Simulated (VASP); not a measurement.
# SrC2 (I4/mmm) in VASP: further runs

Runs on SrC2. Level: r2SCAN+D3(BJ). Tasks: single point.

All numbers are computed with VASP 6.6.1; they aren't measurements. Logs are shortened: lines on timing, memory, paths and dates and some standing lists are left out, and cuts for length are marked.

## (1) The cell of the first run

It takes space group I4/mmm (No. 139, tetragonal). Conventional cell: a = 4.114 Å, b = 4.114 Å, c = 6.766 Å, α = 90.00°, β = 90.00°, γ = 90.00°. Within 3.7 Å of Sr (site symmetry 4/mmm) lie 10 C at 2.79 to 2.97 Å. C (site symmetry 4mm) has 1 C at 1.19 Å within 1.6 Å.

## (2) Single point, r2SCAN+D3(BJ)

Contents of POSCAR:

```
SrC2
1.0
   -2.0571500000      2.0571500000      3.3830000000
    2.0571500000     -2.0571500000      3.3830000000
    2.0571500000      2.0571500000     -3.3830000000
Sr C
1 2
Direct
    0.0000000000      0.0000000000      0.0000000000
    0.4120000000      0.4120000000      0.0000000000
    0.5880000000      0.5880000000      0.0000000000
```

Contents of INCAR.step1:

```
SYSTEM = SrC2
PREC = Accurate
ENCUT = 660
ISMEAR = -1
SIGMA = 0.02
LREAL = .FALSE.
LASPH = .TRUE.
NELM = 120
NBANDS = 16
GGA = PE
ALGO = Normal
EDIFF = 1E-5
LWAVE = .TRUE.
LCHARG = .FALSE.
GGA_COMPAT = .FALSE.
```

Contents of INCAR.step2:

```
SYSTEM = SrC2
PREC = Accurate
ENCUT = 660
EDIFF = 1E-6
ISMEAR = -1
SIGMA = 0.02
LREAL = .FALSE.
LASPH = .TRUE.
NELM = 120
ALGO = Normal
ISIF = 2
LWAVE = .FALSE.
LCHARG = .TRUE.
METAGGA = R2SCAN
LMIXTAU = .TRUE.
IVDW = 12
VDW_S6 = 1.0
VDW_S8 = 0.78981345
VDW_A1 = 0.49484001
VDW_A2 = 5.73083694
LELF = .TRUE.
LVHAR = .TRUE.
NBANDS = 16
ISTART = 1
GGA_COMPAT = .FALSE.
```

Contents of KPOINTS:

```
Automatic mesh
0
G
  6 6 6
  0 0 0
```

Potentials or basis: VASP PAW PBE potentials, release 64 (Sr_sv, C).

On the command line:

```
$ cat potpaw_PBE.64/Sr_sv/POTCAR potpaw_PBE.64/C/POTCAR > POTCAR
$ cp INCAR.step1 INCAR
$ mpirun -np 1 vasp_std > vasp.out
$ cp INCAR.step2 INCAR
$ mpirun -np 1 vasp_std > vasp.out
```

OUTCAR:

```text
SYSTEM = SrC2
   PREC = Accurate
   ENCUT = 660
   EDIFF = 1E-6
   ISMEAR = -1
   LREAL = .FALSE.
   LASPH = .TRUE.
   NELM = 120
   ISIF = 2
   METAGGA = R2SCAN
   IVDW = 12
   ISTART = 1
 IVDW          = 12

 ion  position               nearest neighbor table
   1  0.000  0.000  0.000-   2 2.79   3 2.79   3 2.97   2 2.97   3 2.97   3 2.97   3 2.97   2 2.97
                             2 2.97   2 2.97
   2  0.412  0.412  0.000-   3 1.19   1 2.79   1 2.97   1 2.97   1 2.97   1 2.97
   3  0.588  0.588  0.000-   2 1.19   1 2.79   1 2.97   1 2.97   1 2.97   1 2.97

  LATTYP: Found a body centered tetragonal cell.
 ALAT       =     4.1143000000
 C/A-ratio  =     1.6445081788

  Lattice vectors:

 A1 = (  -2.0571500000,   2.0571500000,   3.3830000000)
 A2 = (   2.0571500000,  -2.0571500000,   3.3830000000)
 A3 = (   2.0571500000,   2.0571500000,  -3.3830000000)

Analysis of symmetry for initial positions (statically):
=====================================================================
 Subroutine PRICEL returns:
 Original cell was already a primitive cell.

 Routine SETGRP: Setting up the symmetry group for a
 body centered tetragonal supercell.

 Subroutine GETGRP returns: Found 16 space group operations
 (whereof 16 operations were pure point group operations)
 out of a pool of 16 trial point group operations.

The static configuration has the point symmetry D_4h.

Analysis of symmetry for dynamics (positions and initial velocities):
=====================================================================
 Subroutine PRICEL returns:
 Original cell was already a primitive cell.

 Routine SETGRP: Setting up the symmetry group for a
 body centered tetragonal supercell.

 Subroutine GETGRP returns: Found 16 space group operations
 (whereof 16 operations were pure point group operations)
 out of a pool of 16 trial point group operations.

The dynamic configuration has the point symmetry D_4h.

 Subroutine INISYM returns: Found 16 space group operations
 (whereof 16 operations are pure point group operations),
 and found     1 'primitive' translations

----------------------------------------------------------------------------------------

                                     Primitive cell

  volume of cell :      57.2656

  direct lattice vectors                    reciprocal lattice vectors
    -2.057150000  2.057150000  3.383000000     0.000000000  0.243054712  0.147797813
     2.057150000 -2.057150000  3.383000000     0.243054712  0.000000000  0.147797813
     2.057150000  2.057150000 -3.383000000     0.243054712  0.243054712  0.000000000

  length of vectors
     4.461885391  4.461885391  4.461885391     0.284464033  0.284464033  0.343731270

  position of ions in fractional coordinates (direct lattice)
     0.000000000  0.000000000  0.000000000
     0.412000000  0.412000000  0.000000000
     0.588000000  0.588000000  0.000000000

  ion indices of the primitive-cell ions
   primitive index   ion index
                 1           1
                 2           2
                 3           3

----------------------------------------------------------------------------------------

 KPOINTS: Automatic mesh

Automatic generation of k-mesh.
 Grid dimensions read from file:
 generate k-points for:    6    6    6

 Generating k-lattice:

  Cartesian coordinates                     Fractional coordinates (reciprocal lattice)
     0.000000000  0.040509119  0.024632969     0.166666667  0.000000000 -0.000000000
     0.040509119  0.000000000  0.024632969     0.000000000  0.166666667 -0.000000000
     0.040509119  0.040509119  0.000000000     0.000000000  0.000000000  0.166666667

  Length of vectors
     0.047410672  0.047410672  0.057288545

  Shift w.r.t. Gamma in fractional coordinates (k-lattice)
     0.000000000  0.000000000  0.000000000

 Subroutine IBZKPT returns following result:
 ===========================================

 Found     30 irreducible k-points:

 Following reciprocal coordinates:
            Coordinates               Weight
  0.000000  0.000000  0.000000      1.000000
  0.166667  0.000000  0.000000      8.000000
  0.333333 -0.000000  0.000000      8.000000
  0.500000 -0.000000  0.000000      4.000000
  0.166667  0.166667  0.000000      8.000000
  0.333333  0.166667  0.000000     16.000000
[... 16 lines left out ...]
 -0.333333 -0.333333  0.166667      8.000000
 -0.166667 -0.333333  0.166667      8.000000
 [... further k-points ...]
   k-points           NKPTS =     30   k-points in BZ     NKDIM =     30   number of bands    NBANDS=     16
   number of dos      NEDOS =    301   number of ions     NIONS =      3
   total plane-waves  NPLWV =  64000
   dimension x,y,z NGX =    40 NGY =   40 NGZ =   40
   dimension x,y,z NGXF=    80 NGYF=   80 NGZF=   80
   ions per type =               1   2
   NGX,Y,Z   is equivalent  to a cutoff of  14.90, 14.90, 14.90 a.u.
   NGXF,Y,Z  is equivalent  to a cutoff of  29.81, 29.81, 29.81 a.u.
 SYSTEM =  SrC2
   PREC   = accura    normal or accurate (medium, high low for compatibility)
   ISTART =      1    job   : 0-new  1-cont  2-samecut
   ICHARG =      0    charge: 1-file 2-atom 10-const
   ISPIN  =      1    spin polarized calculation?
   LNONCOLLINEAR =      F non collinear calculations
   LSORBIT =      F    spin-orbit coupling
   LASPH  =      T    aspherical Exc in radial PAW
   ENCUT  =  660.0 eV  48.51 Ry    6.96 a.u.   9.35  9.35  9.35*2*pi/ulx,y,z
   NELM   =    120;   NELMIN=  2; NELMDL=  0     # of ELM steps
   EDIFF  = 0.1E-05   stopping-criterion for ELM
   LREAL  =      F    real-space projection
   EDIFFG = 0.1E-04   stopping-criterion for IOM
   NSW    =      0    number of steps for IOM
   IBRION =     -1    ionic relax: 0-MD 1-quasi-New 2-CG
   NFREE  =      0    steps in history (QN), initial steepest desc. (CG)
   ISIF   =      2    stress and relaxation
   ISYM   =      2    0-nonsym 1-usesym 2-fastsym
   POTIM  = 0.5000    time-step for ionic-motion
   TEBEG  =    0.0;   TEEND  =   0.0 temperature during run
   PSTRESS=    0.0 pullay stress
   NELECT =      18.0000    total number of electrons
   NUPDOWN=      -1.0000    fix difference up-down
   EMIN   =  10.00;   EMAX   =-10.00  energy-range for DOS
   EFERMI =   0.00;   METHOD = LEGACY
   ISMEAR =    -1;   SIGMA  =   0.02  broadening in eV -4-tet -1-fermi 0-gaus
   EFERMI_NEDOS =   21; number of points for ismear=-14 and -15
   IALGO  =     38    algorithm
   IMIX   =      4    mixing-type and parameters
     AMIX     =   0.40;   BMIX     =  1.00
     AMIX_MAG =   1.60;   BMIX_MAG =  1.00
  volume/ion in A,a.u.               =      19.09       128.82
  Fermi-wavevector in a.u.,A,eV,Ry     =   1.113100  2.103455 16.857518  1.238993
  Thomas-Fermi vector in A             =   2.249682
   LORBIT       =      0    0 simple, 1 ext, 2 COOP (PROOUT), +10 PAW based schemes
   METAGGA = R2SCAN    functional components
   LHFCALC =     F    Hartree Fock is set to
   AEXX    =    0.0000 exact exchange contribution
   IVDW    =    12    specifies the selected vdW correction
   LEPSILON=     F    determine dielectric tensor
   LRPA    =     F    only Hartree local field effects (RPA)
 non-spin polarized calculation
  energy-cutoff  :      660.00
  volume of cell :       57.27
 maximum number of plane-waves:      2255
 NGX is ok and might be reduce to    40
   NGX = 19   NGY = 19   NGZ = 19

 number of electron      18.0000000 magnetization

 Free energy of the ion-electron system (eV)
  ---------------------------------------------------
  ext. energy  EPLUGINS =         0.00000000
  ---------------------------------------------------
  free energy    TOTEN  =       -35.22554362 eV

  energy without entropy =      -35.22554362  energy(sigma->0) =      -35.22554362

 E-fermi :   0.8209     XC(G=0):  -9.3897

 val. band max:        0.3127983753   @ k =   0.5000   0.5000   0.5000
 cond. band min:       2.5989954577   @ k =   0.5000   0.5000   0.0000
 fundamental gap:      2.2861970824
 Fermi energy:         0.8208708877

 k-point     1 :       0.0000    0.0000    0.0000
  band No.  band energies     occupation
      1     -34.0350      2.00000
      2     -15.4034      2.00000
      3     -15.4034      2.00000
      4     -15.2686      2.00000
      5     -13.0964      2.00000
      6      -1.9123      2.00000
[... 8 lines left out ...]
     15      10.5368      0.00000
     16      11.1407      0.00000

 k-point     2 :       0.1667    0.0000    0.0000
  band No.  band energies     occupation
      1     -34.0311      2.00000
      2     -15.5227      2.00000
      3     -15.4010      2.00000
      4     -15.2879      2.00000
      5     -12.9471      2.00000
      6      -2.5513      2.00000
[... 8 lines left out ...]
     15      10.3127      0.00000
     16      10.9505      0.00000

 k-point     3 :       0.3333   -0.0000    0.0000
  band No.  band energies     occupation
      1     -34.0233      2.00000
      2     -15.7378      2.00000
      3     -15.3962      2.00000
      4     -15.3145      2.00000
      5     -12.6823      2.00000
      6      -3.1034      2.00000
[... 8 lines left out ...]
     15       9.4617      0.00000
     16       9.9178      0.00000

 k-point     4 :       0.5000   -0.0000    0.0000
  band No.  band energies     occupation
      1     -34.0194      2.00000
      2     -15.8339      2.00000
      3     -15.3938      2.00000
      4     -15.3265      2.00000
      5     -12.5617      2.00000
      6      -3.3176      2.00000
[... 8 lines left out ...]
     15       9.7984      0.00000
     16       9.9771      0.00000
[... 324 lines left out ...]
 k-point    22 :      -0.1667    0.5000    0.1667
  band No.  band energies     occupation
      1     -34.0201      2.00000
      2     -15.7478      2.00000
      3     -15.4083      2.00000
      4     -15.3635      2.00000
      5     -12.6577      2.00000
      6      -3.2577      2.00000
[... 8 lines left out ...]
     15       9.1784      0.00000
     16       9.8346      0.00000

 k-point    23 :      -0.3333   -0.3333    0.1667
  band No.  band energies     occupation
      1     -34.0217      2.00000
      2     -15.5857      2.00000
      3     -15.4794      2.00000
      4     -15.3795      2.00000
      5     -12.8015      2.00000
      6      -3.2642      2.00000
[... 8 lines left out ...]
     15       9.4577      0.00000
     16      10.0843      0.00000

 k-point    24 :      -0.1667   -0.3333    0.1667
  band No.  band energies     occupation
      1     -34.0263      2.00000
      2     -15.5608      2.00000
      3     -15.4190      2.00000
      4     -15.3548      2.00000
      5     -12.8740      2.00000
      6      -3.2537      2.00000
[... 8 lines left out ...]
     15       9.4242      0.00000
     16      10.0364      0.00000

 [... further k-points ...]

------------------------ aborting loop because EDIFF is reached ----------------------------------------

 Edisp (eV)   -0.23619

 E8    (eV) :    -0.0845

  FORCE on cell =-STRESS in cart. coord.  units (eV):
  Direction    XX          YY          ZZ          XY          YZ          ZX
  --------------------------------------------------------------------------------------
  -------------------------------------------------------------------------------------
  Total      -0.49766    -0.49766     6.92796     0.00000     0.00000     0.00000
  in kB     -13.92346   -13.92346   193.83050     0.00000     0.00000     0.00000
  external pressure =       55.33 kB  Pullay stress =        0.00 kB

 VOLUME and BASIS-vectors are now :
 -----------------------------------------------------------------------------
  energy-cutoff  :      660.00
  volume of cell :       57.27
      direct lattice vectors                 reciprocal lattice vectors
    -2.057150000  2.057150000  3.383000000     0.000000000  0.243054712  0.147797813
     2.057150000 -2.057150000  3.383000000     0.243054712  0.000000000  0.147797813
     2.057150000  2.057150000 -3.383000000     0.243054712  0.243054712  0.000000000

 POSITION                                       TOTAL-FORCE (eV/Angst)
 -----------------------------------------------------------------------------------
      0.00000      0.00000      0.00000         0.000000      0.000000      0.000000
      0.00000      0.00000      2.78759        -0.000000     -0.000000     -6.182712
      0.00000      0.00000      3.97841         0.000000      0.000000      6.182712
 -----------------------------------------------------------------------------------
    total drift:                               -0.000000      0.000000      0.000000

  FREE ENERGIE OF THE ION-ELECTRON SYSTEM (eV)
  ---------------------------------------------------
  free  energy   TOTEN  =       -35.4617303646 eV

  energy  without entropy=      -35.4617303646  energy(sigma->0) =      -35.46173036
```

Wall time 3 min (1 thread of Intel Xeon (Emerald Rapids), shared host); peak memory 0.28 GiB.

Results:

```yaml
Free_energy: -35.4617 eV
Pressure: 5.5 GPa
Largest_force: 6.183 eV/Å
Band_gap_on_the_k_mesh: 2.29 eV (least direct gap 3.01 eV)
Dispersion_energy_per_atom: -0.079 eV
```

Forces in eV/Å, atoms in the order of the input:
```
Sr   0.000  0.000  0.000
C    0.000  0.000 -6.183
C    0.000  0.000  6.183
```

Caveat: three body term missing; the stress differs along the axes, from -1 to 19 GPa; the PAW data sets were made with another functional, which shifts forces and pressure a little. A k mesh can miss the band edges.

## (3) Single point, r2SCAN+D3(BJ)

POSCAR is that of step 2.

Contents of INCAR.step1:

```
PREC     = Accurate       # precision mode
ENCUT    = 660            # plane-wave cutoff, eV
ISMEAR   = -1             # smearing method
SIGMA    = 0.02           # smearing width, eV
LREAL    = False          # projectors in reciprocal space
LASPH    = True           # aspherical terms in the spheres
NELM     = 120            # most SCF steps
NBANDS   = 16             # bands
GGA      = PE             # functional
ALGO     = Normal         # electronic algorithm
EDIFF    = 1E-5           # SCF threshold, eV
LWAVE    = True           # write WAVECAR
LCHARG   = False          # write CHGCAR
GGA_COMPAT= False
```

Contents of INCAR.step2:

```
PREC     = Accurate       # precision mode
ENCUT    = 660            # plane-wave cutoff, eV
EDIFF    = 1E-6           # SCF threshold, eV
ISMEAR   = -1             # smearing method
SIGMA    = 0.02           # smearing width, eV
LREAL    = False          # projectors in reciprocal space
LASPH    = True           # aspherical terms in the spheres
NELM     = 120            # most SCF steps
ALGO     = Normal         # electronic algorithm
ISIF     = 2              # what is computed and relaxed
LWAVE    = False          # write WAVECAR
LCHARG   = False          # write CHGCAR
METAGGA  = R2SCAN         # meta-GGA
LMIXTAU  = True         
IVDW     = 12             # dispersion correction
VDW_S6   = 1.0          
VDW_S8   = 0.78981345   
VDW_A1   = 0.49484001   
VDW_A2   = 5.73083694   
NBANDS   = 16             # bands
ISTART   = 1            
GGA_COMPAT= False
```

Contents of KPOINTS:

```
Automatic mesh
0
Gamma
  6 6 6
```

Potentials or basis: VASP PAW PBE potentials, release 64 (Sr_sv, C).

On the command line:

```
$ cat potpaw_PBE.64/Sr_sv/POTCAR potpaw_PBE.64/C/POTCAR > POTCAR
$ cp INCAR.step1 INCAR
$ mpirun -np 1 vasp_std > vasp.out
$ cp INCAR.step2 INCAR
$ mpirun -np 1 vasp_std > vasp.out
```

Run time: 2.7 min. Hardware: 1 thread of Intel Xeon 8481C, shared host; peak memory 0.28 GiB.

The run converged. Its results:

- Free energy: -35.4617 eV
- Pressure: 5.5 GPa
- Largest force: 6.183 eV/Å
- Band gap on the k mesh: 2.29 eV (least direct gap 3.01 eV)
- Dispersion energy per atom: -0.079 eV

Forces on the atoms (eV/Å):
```
Sr   0.000  0.000  0.000
C    0.000  0.000 -6.183
C    0.000  0.000  6.183
```

Stress tensor (GPa, compression positive):
```
-1.39  0.00  0.00
 0.00 -1.39  0.00
 0.00  0.00 19.38
```

Levels at points of the mesh, in eV from the valence-band top:
```
           k point  band 5  band 6  band 7  band 8  band 9  band 10  band 11  band 12  band 13  band 14
(0.00, 0.00, 0.00)  -13.41   -2.23   -2.08   -0.98   -0.98     4.28     4.28     5.21     6.12     7.45
(0.50, 0.00, 0.00)  -12.87   -3.63   -2.17   -1.73   -0.28     5.70     7.00     7.03     7.73     7.95
(0.50, 0.50, 0.00)  -13.27   -2.67   -1.96   -1.29   -0.72     2.29     7.04     8.09     9.36     9.47
(0.50, 0.50, 0.50)  -13.29   -3.56   -1.32   -1.32    0.00     3.93     6.91     8.08     8.08     8.09
```

Caveat: three body term missing; the stress differs along the axes, from -1 to 19 GPa; the PAW data sets were made with another functional, which shifts forces and pressure a little. A k mesh can miss the band edges.

## (4) Single point, r2SCAN+D3(BJ)

This run uses another cell than the first one, of 12.93 Å³/atom.

Contents of POSCAR:

```
SrC2
1.0
   -1.7704286922      1.7704286922      3.0928064453
    1.7704286922     -1.7704286922      3.0928064453
    1.7704286922      1.7704286922     -3.0928064453
Sr C
1 2
Direct
    0.0000000000      0.0000000000      0.0000000000
    0.4005729809      0.4005729809      0.0000000000
    0.5994270191      0.5994270191      0.0000000000
```

Contents of INCAR.step1:

```
SYSTEM = SrC2
PREC = Accurate
ENCUT = 660
ISMEAR = -1
SIGMA = 0.02
LREAL = .False.
LASPH = .True.
NELM = 120
NBANDS = 16
GGA = PE
ALGO = Normal
EDIFF = 1E-5
LWAVE = .True.
LCHARG = .False.
GGA_COMPAT = .False.
```

Contents of INCAR.step2:

```
SYSTEM = SrC2
PREC = Accurate
ENCUT = 660
EDIFF = 1E-6
ISMEAR = -1
SIGMA = 0.02
LREAL = .False.
LASPH = .True.
NELM = 120
ALGO = Normal
ISIF = 2
LWAVE = .False.
LCHARG = .False.
METAGGA = R2SCAN
LMIXTAU = .True.
IVDW = 12
VDW_S6 = 1.0
VDW_S8 = 0.78981345
VDW_A1 = 0.49484001
VDW_A2 = 5.73083694
NBANDS = 16
ISTART = 1
GGA_COMPAT = .False.
```

Contents of KPOINTS:

```
Automatic mesh
0
Gamma
  6 6 6
  0 0 0
```

On the command line:

```
$ cat potpaw_PBE.64/Sr_sv/POTCAR potpaw_PBE.64/C/POTCAR > POTCAR
$ cp INCAR.step1 INCAR
$ mpirun -np 1 vasp_std > vasp.out
$ cp INCAR.step2 INCAR
$ mpirun -np 1 vasp_std > vasp.out
```

It took 92 s on 1 thread of Intel Xeon 8481C, shared host; peak memory 0.24 GiB.

It converged, with:

| Item | Value |
| --- | --- |
| Free energy | -33.8356 eV |
| Pressure | 45.5 GPa |
| Largest force | 0.208 eV/Å |
| Band gap on the k mesh | 0.20 eV (least direct gap 1.19 eV) |
| Dispersion energy per atom | -0.118 eV |

Forces on the atoms (eV/Å):
```
Sr   0.000  0.000  0.000
C    0.000  0.000 -0.208
C    0.000  0.000  0.208
```

Stress tensor (GPa, compression positive):
```
45.24  0.00  0.00
 0.00 45.24  0.00
 0.00  0.00 46.03
```

Levels at points of the mesh, in eV from the valence-band top:
```csv
k point,band 5,band 6,band 7,band 8,band 9,band 10,band 11,band 12,band 13,band 14
"(0.00, 0.00, 0.00)",-14.34,-3.44,-2.71,-0.92,-0.92,3.05,3.05,4.68,7.94,8.56
"(0.50, 0.00, 0.00)",-11.89,-5.25,-3.19,-2.75,-0.46,5.11,6.29,8.40,9.13,9.20
"(0.50, 0.50, 0.00)",-14.21,-3.20,-1.86,-1.45,-0.98,0.20,6.07,10.19,11.89,11.92
"(0.50, 0.50, 0.50)",-14.14,-4.14,-1.33,-1.33,-0.17,3.09,7.55,7.55,9.41,9.96
```

Caveat: three body term missing; the cell stands under pressure; the PAW data sets were made with another functional, which shifts forces and pressure a little. A k mesh can miss the band edges.
